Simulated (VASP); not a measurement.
A run of VASP 6.6.1:

File INCAR:

```
ALGO = Fast ; EDIFF = 1E-6
ENCUT = 520 ; GGA = PE
ISIF = 2 ; ISMEAR = -1
LASPH = T ; LCHARG = F
LREAL = F ; LWAVE = F
NBANDS = 40 ; NELM = 100
PREC = Accurate ; SIGMA = 0.1
```

The input KPOINTS:

```
k-points
0
Gamma
  4 4 2
```

File POSCAR:

```
Al2W
1.0
    4.7853428800      0.0000000000      0.0000000000
   -2.3926714400      4.1442285000      0.0000000000
    0.0000000000      0.0000000000      6.6657930000
W Al
3 6
Direct
    0.4795709352      0.4827371367      0.1633469566
   -0.0045506756      0.4997156889      0.8382171484
    0.5225580965      0.0118907536      0.5020929993
    0.8245225929      0.1653989398      0.1694256032
    0.6633398332      0.8416097230      0.8338506761
    0.8240897307      0.6426916373      0.4864711520
    0.1884389161      0.8360094044      0.1621346477
    0.3385431594      0.1822189582      0.8237465520
    0.1775677304      0.3706139756      0.5003349189
```

Potentials or basis: VASP PAW PBE potentials, release 64 (W_sv, Al).

Command:

```console
$ cat potpaw_PBE.64/W_sv/POTCAR potpaw_PBE.64/Al/POTCAR > POTCAR
$ mpirun -np 1 vasp_std > vasp.out
```

Hardware: 1 thread of Intel(R) Xeon(R) 6975P-C (Granite Rapids), with other jobs on the host.

Q: Estimate the wall time of this run.

A: Wall time 61 s on 1 thread of Intel(R) Xeon(R) 6975P-C (Granite Rapids) (shared host), peak memory 0.27 GiB. Counts: scf iterations 17, k points 20.
